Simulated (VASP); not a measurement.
# NaSi11HN16 (a cell with a defect) in VASP: settings compared

Aim: see how the results for NaSi11HN16 (a cell with a defect) move with the level of theory and the settings. Levels: PBE, LDA. Tasks: single point.

All numbers are computed with VASP 6.6.1; they aren't measurements. Logs are shortened: lines on timing, memory, paths and dates and some standing lists are left out, and cuts for length are marked.

### 1 The cell of the first run

The cell holds a defect, 29 atoms: a = 7.663 Å, b = 7.663 Å, c = 5.852 Å, α = 90.00°, β = 90.00°, γ = 120.00°.

### 2 Single point, PBE

INCAR reads:

```
  PREC = Accurate
  ENCUT = 520
  EDIFF = 1E-6
  ISMEAR = 0
  SIGMA = 0.01
  LREAL = F
  LASPH = T
  NELM = 120
  ALGO = Normal
  ISIF = 2
  LWAVE = F
  LCHARG = T
  GGA = PE
  LELF = T
  LVHAR = T
  NBANDS = 86
  NELECT = 134.0
  GGA_COMPAT = F
```

KPOINTS reads:

```
Automatic mesh
0
Gamma
  1 1 1
  0.25 0.25 0.25
```

POSCAR reads:

```
NaSi11HN16
1.0
    7.6633883300      0.0000000000      0.0000000000
   -3.8316941700      6.6366889800      0.0000000000
    0.0000000000      0.0000000000      5.8522780000
Si N Na H
11 16 1 1
Direct
    0.2309303398      0.8255096946      0.3707198659
    0.3947576851      0.2343065016      0.1114406621
    0.8200759355      0.5883605823      0.1244008036
    0.1819372393      0.4115008790      0.3530717039
    0.5903973372      0.7626468693      0.3681303883
    0.7690835524      0.1749063116      0.1188093819
    0.2315666887      0.8245140092      0.8722900735
    0.8458620377      0.6103660512      0.6244948691
    0.1857683236      0.4058515821      0.8669070388
    0.5920948924      0.7634331010      0.8693968682
    0.7928359606      0.1743084982      0.6187613536
    0.3359454015      0.6722999978      0.3595667224
    0.6604546747      0.3271860939      0.1232571372
    0.9672070792      0.6641287019      0.3643271244
    0.3014259592      0.9709857016      0.1215241055
    0.6787414329      0.7083152578      0.1195845240
    0.3414186903      0.3340135797      0.3267293338
    0.0239905516      0.3416416226      0.1089339915
    0.7076567488      0.0296613379      0.3691346018
    0.3364663010      0.6680227894      0.8731574821
    0.7214655465      0.3518789238      0.6509475007
    0.9691273303      0.6762750564      0.8856538002
    0.2706289326      0.9303329141      0.6218081156
    0.6791313718      0.7049127901      0.6188139331
    0.3387847387      0.3163906716      0.8796158071
    0.0485803179      0.3273213861      0.6092804071
    0.7065948746      0.0283925659      0.8680227639
    0.4174382117      0.2294370400      0.5908784450
    0.6576329249      0.3266084903      0.8116654870
```

Potentials or basis: VASP PAW PBE potentials, release 64 (Si, N, Na_pv, H).

On the command line:

```console
> cat potpaw_PBE.64/Si/POTCAR potpaw_PBE.64/N/POTCAR potpaw_PBE.64/Na_pv/POTCAR potpaw_PBE.64/H/POTCAR > POTCAR
> mpirun -np 1 vasp_std > vasp.out
```

OUTCAR:

```text
PREC = Accurate
   ENCUT = 520
   EDIFF = 1E-6
   ISMEAR = 0
   LREAL = F
   LASPH = T
   NELM = 120
   ISIF = 2
   GGA = PE
   NELECT = 134.0

 ion  position               nearest neighbor table
   1  0.231  0.826  0.371-  23 1.63  12 1.72  15 1.75  14 1.77   7 2.92   7 2.94   8 2.96   4 3.00
                             5 3.02   3 3.09   2 3.12
   2  0.395  0.234  0.111-  17 1.63  25 1.64  15 1.77  13 1.79  28 2.81   9 2.91   4 2.95   3 3.02
                             7 3.08   6 3.12   1 3.12
   3  0.820  0.588  0.124-  14 1.71  22 1.72  16 1.74  13 1.75   8 2.93   8 2.93   6 2.99   2 3.02
                             5 3.04  10 3.07   1 3.09   7 3.11
   4  0.182  0.412  0.353-  17 1.61  12 1.74  26 1.75  18 1.77   9 2.85   5 2.94   2 2.95   1 3.00
                             9 3.01  11 3.03   6 3.07
   5  0.590  0.763  0.368-  12 1.71  16 1.74  24 1.76  19 1.78  10 2.92  10 2.93   4 2.94   1 3.02
                             3 3.04  11 3.10   6 3.11   8 3.12
   6  0.769  0.175  0.119-  18 1.72  13 1.74  19 1.76  27 1.76  11 2.93  11 2.93   3 2.99   4 3.07
                            10 3.10   5 3.11   2 3.12   9 3.14
   7  0.232  0.825  0.872-  23 1.63  20 1.75  22 1.75  15 1.75   1 2.92   1 2.94   8 2.95  10 3.02
                             9 3.05   2 3.08   3 3.11
   8  0.846  0.610  0.624-  21 1.72  14 1.72  22 1.73  24 1.76   3 2.93   3 2.93   7 2.95   1 2.96
                            10 3.08   5 3.12
   9  0.186  0.406  0.867-  25 1.63  20 1.75  26 1.76  18 1.78   4 2.85   2 2.91  10 2.94  11 3.00
                             4 3.01   7 3.05   6 3.14
  10  0.592  0.763  0.869-  20 1.71  16 1.74  24 1.76  27 1.76   5 2.92   5 2.93   9 2.94   7 3.02
                             3 3.07   8 3.08  11 3.10   6 3.10
  11  0.793  0.174  0.619-  26 1.71  21 1.71  19 1.75  27 1.75   6 2.93   6 2.93   9 3.00   4 3.03
                            10 3.10   5 3.10
  12  0.336  0.672  0.360-   5 1.71   1 1.72   4 1.74
  13  0.660  0.327  0.123-   6 1.74   3 1.75   2 1.79
  14  0.967  0.664  0.364-   3 1.71   8 1.72   1 1.77
  15  0.301  0.971  0.122-   1 1.75   7 1.75   2 1.77
  16  0.679  0.708  0.120-   3 1.74   5 1.74  10 1.74
  17  0.341  0.334  0.327-   4 1.61   2 1.63  28 1.96
  18  0.024  0.342  0.109-   6 1.72   4 1.77   9 1.78
  19  0.708  0.030  0.369-  11 1.75   6 1.76   5 1.78
  20  0.336  0.668  0.873-  10 1.71   7 1.75   9 1.75
  21  0.721  0.352  0.651-  29 1.03  11 1.71   8 1.72  28 2.06
  22  0.969  0.676  0.886-   3 1.72   8 1.73   7 1.75
  23  0.271  0.930  0.622-   1 1.63   7 1.63  28 1.99
  24  0.679  0.705  0.619-   8 1.76  10 1.76   5 1.76
  25  0.339  0.316  0.880-   9 1.63   2 1.64  28 2.02
  26  0.049  0.327  0.609-  11 1.71   4 1.75   9 1.76
  27  0.707  0.028  0.868-  11 1.75   6 1.76  10 1.76
  28  0.417  0.229  0.591-  17 1.96  23 1.99  25 2.02  21 2.06   2 2.81
  29  0.658  0.327  0.812-  21 1.03

  LATTYP: Found a hexagonal cell.
 ALAT       =     7.6633883300
 C/A-ratio  =     0.7636671597

  Lattice vectors:

 A1 = (   7.6633883300,   0.0000000000,   0.0000000000)
 A2 = (  -3.8316941700,   6.6366889800,   0.0000000000)
[... 177 lines left out ...]
   EFERMI =   0.00;   METHOD = LEGACY
   ISMEAR =     0;   SIGMA  =   0.01  broadening in eV -4-tet -1-fermi 0-gaus
   EFERMI_NEDOS =   21; number of points for ismear=-14 and -15
   IALGO  =     38    algorithm
   IMIX   =      4    mixing-type and parameters
     AMIX     =   0.40;   BMIX     =  1.00
     AMIX_MAG =   1.60;   BMIX_MAG =  1.00
  volume/ion in A,a.u.               =      10.26        69.26
  Fermi-wavevector in a.u.,A,eV,Ry     =   1.254712  2.371062 21.419678  1.574302
  Thomas-Fermi vector in A             =   2.388504
   LORBIT       =      0    0 simple, 1 ext, 2 COOP (PROOUT), +10 PAW based schemes
   GGA     = PE    functional components
   LHFCALC =     F    Hartree Fock is set to
   AEXX    =    0.0000 exact exchange contribution
   IVDW    =     0    specifies the selected vdW correction
   LEPSILON=     F    determine dielectric tensor
   LRPA    =     F    only Hartree local field effects (RPA)
 non-spin polarized calculation
 Gauss-broadening in eV      SIGMA  =   0.01
  energy-cutoff  :      520.00
  volume of cell :      297.64
 maximum number of plane-waves:      8005
 NGX is ok and might be reduce to    60
   NGX = 29   NGY = 29   NGZ = 21

 number of electron     134.0000009 magnetization

 Free energy of the ion-electron system (eV)
  ---------------------------------------------------
  ext. energy  EPLUGINS =         0.00000000
  ---------------------------------------------------
  free energy    TOTEN  =      -207.68816304 eV

  energy without entropy =     -207.68816304  energy(sigma->0) =     -207.68816304

 E-fermi :   6.9699     XC(G=0): -10.7651

 val. band max:        6.8498218836   @ k =   0.5000   0.2500   0.2500
 cond. band min:      10.8290456180   @ k =  -0.2500  -0.2500   0.2500
 fundamental gap:      3.9792237345
 Fermi energy:         6.9698607285

 k-point     1 :       0.2500    0.2500    0.2500
  band No.  band energies     occupation
      1     -14.2742      2.00000
      2     -14.1610      2.00000
      3     -14.1543      2.00000
      4     -11.6874      2.00000
      5     -11.1845      2.00000
      6     -10.5895      2.00000
[... 481 lines left out ...]
     78      12.6529      0.00000
     79      12.8370      0.00000
 [bands above 79 left out]

------------------------ aborting loop because EDIFF is reached ----------------------------------------

  FORCE on cell =-STRESS in cart. coord.  units (eV):
  Direction    XX          YY          ZZ          XY          YZ          ZX
  --------------------------------------------------------------------------------------
  -------------------------------------------------------------------------------------
  Total       44.9331595     38.5150161     42.6165855     -1.4837668      0.9832939      0.1863604
  in kB      241.8690468    207.3210593    229.3992460     -7.9869134      5.2929366      1.0031523
  external PRESSURE =     226.1964507 kB  Pullay stress =       0.0000000 kB

 VOLUME and BASIS-vectors are now :
 -----------------------------------------------------------------------------
  energy-cutoff  :      520.00
  volume of cell :      297.64
      direct lattice vectors                 reciprocal lattice vectors
     7.663388330  0.000000000  0.000000000     0.130490582  0.075338772  0.000000000
    -3.831694170  6.636688980  0.000000000     0.000000000  0.150677545  0.000000000
     0.000000000  0.000000000  5.852278000     0.000000000  0.000000000  0.170873632

 POSITION                                       TOTAL-FORCE (eV/Angst)
 -----------------------------------------------------------------------------------
     -1.39339      5.47865      2.16956        -0.057657     -0.083787      0.012708
      2.12739      1.55502      0.65218        -0.062765      0.120818     -0.034299
      4.03014      3.90477      0.72803        -0.024472     -0.040470     -0.021808
     -0.18249      2.73100      2.06627         0.002525      0.016300      0.027630
      1.60221      5.06145      2.15440         0.034884     -0.087144      0.007887
      5.22360      1.16080      0.69531         0.079871      0.091919     -0.048938
[... 21 lines left out ...]
      2.31986      1.52270      3.45798         0.020823      0.027428     -0.004268
      3.78823      2.16760      4.75009        -0.007041     -0.003698     -0.000882
 -----------------------------------------------------------------------------------
    total drift:                               -0.000507     -0.000143      0.000366

  FREE ENERGIE OF THE ION-ELECTRON SYSTEM (eV)
  ---------------------------------------------------
  free  energy   TOTEN  =      -207.6881630434 eV

  energy  without entropy=     -207.6881630434  energy(sigma->0) =     -207.68816304
```

stdout:

```text
POSCAR found type information on POSCAR SiN NaH
 POSCAR found :  4 types and      29 ions
 scaLAPACK will be used
 -----------------------------------------------------------------------------
|                                                                             |
|                                                                             |
|     You have a (more or less) 'large supercell' and for larger cells it     |
|     might be more efficient to use real-space projection operators.         |
|     Therefore, try LREAL= Auto in the INCAR file.                           |
|     Mind: For very accurate calculation, you might also keep the            |
|     reciprocal projection scheme (i.e. LREAL=.FALSE.).                      |
|                                                                             |
 -----------------------------------------------------------------------------

 LDA part: xc-table for (Slater+PW92), standard interpolation
 POSCAR, INCAR and KPOINTS ok, starting setup
 FFT: planning ... GRIDC
 FFT: planning ... GRID_SOFT
 FFT: planning ... GRID
 WAVECAR not read
 entering main loop
 the old and the new charge density differ
 old charge density:   132.00000 new  134.00000
    0.429E+01
```

Run time: 4.8 min. Hardware: 1 thread of Intel Xeon 8259CL, shared host; peak memory 0.5 GiB.

Results:

| Property | Result |
| --- | --- |
| Free energy | -207.6882 eV |
| Largest force | 0.197 eV/Å |

Forces in eV/Å, atoms in the order of the input:
```
Si  -0.058 -0.084  0.013
Si  -0.063  0.121 -0.034
Si  -0.024 -0.040 -0.022
Si   0.003  0.016  0.028
Si   0.035 -0.087  0.008
Si   0.080  0.092 -0.049
Si  -0.082 -0.059  0.053
Si   0.034 -0.045 -0.014
Si   0.007  0.007 -0.051
Si   0.057 -0.081  0.010
Si   0.050  0.071  0.000
N   -0.015 -0.002  0.041
N    0.091  0.033 -0.043
N    0.075  0.099  0.088
N    0.016 -0.106 -0.001
N   -0.010  0.003  0.025
N   -0.018  0.034 -0.173
N   -0.127 -0.110  0.104
N   -0.039  0.089  0.004
N   -0.066 -0.008  0.074
N    0.011  0.013 -0.086
N    0.077  0.059 -0.125
N    0.033 -0.033 -0.020
N   -0.048  0.011  0.037
N    0.014 -0.042  0.099
N   -0.046 -0.071  0.040
N    0.001  0.098  0.001
Na   0.021  0.027 -0.004
H   -0.007 -0.004 -0.001
```

Levels at points of the mesh, in eV from the Fermi level:
```tsv
k point	band 65	band 66	band 67	band 68	band 69	band 70
(0.25, 0.25, 0.25)	-1.09	-0.87	-0.14	3.99	4.16	4.37
```

Caveat: the cell carries a net charge on a neutralising background, which shifts energy and pressure; the cell is charged against a uniform background, so pressure and absolute levels hang on convention.

(Part 1 of 2 ends here.)
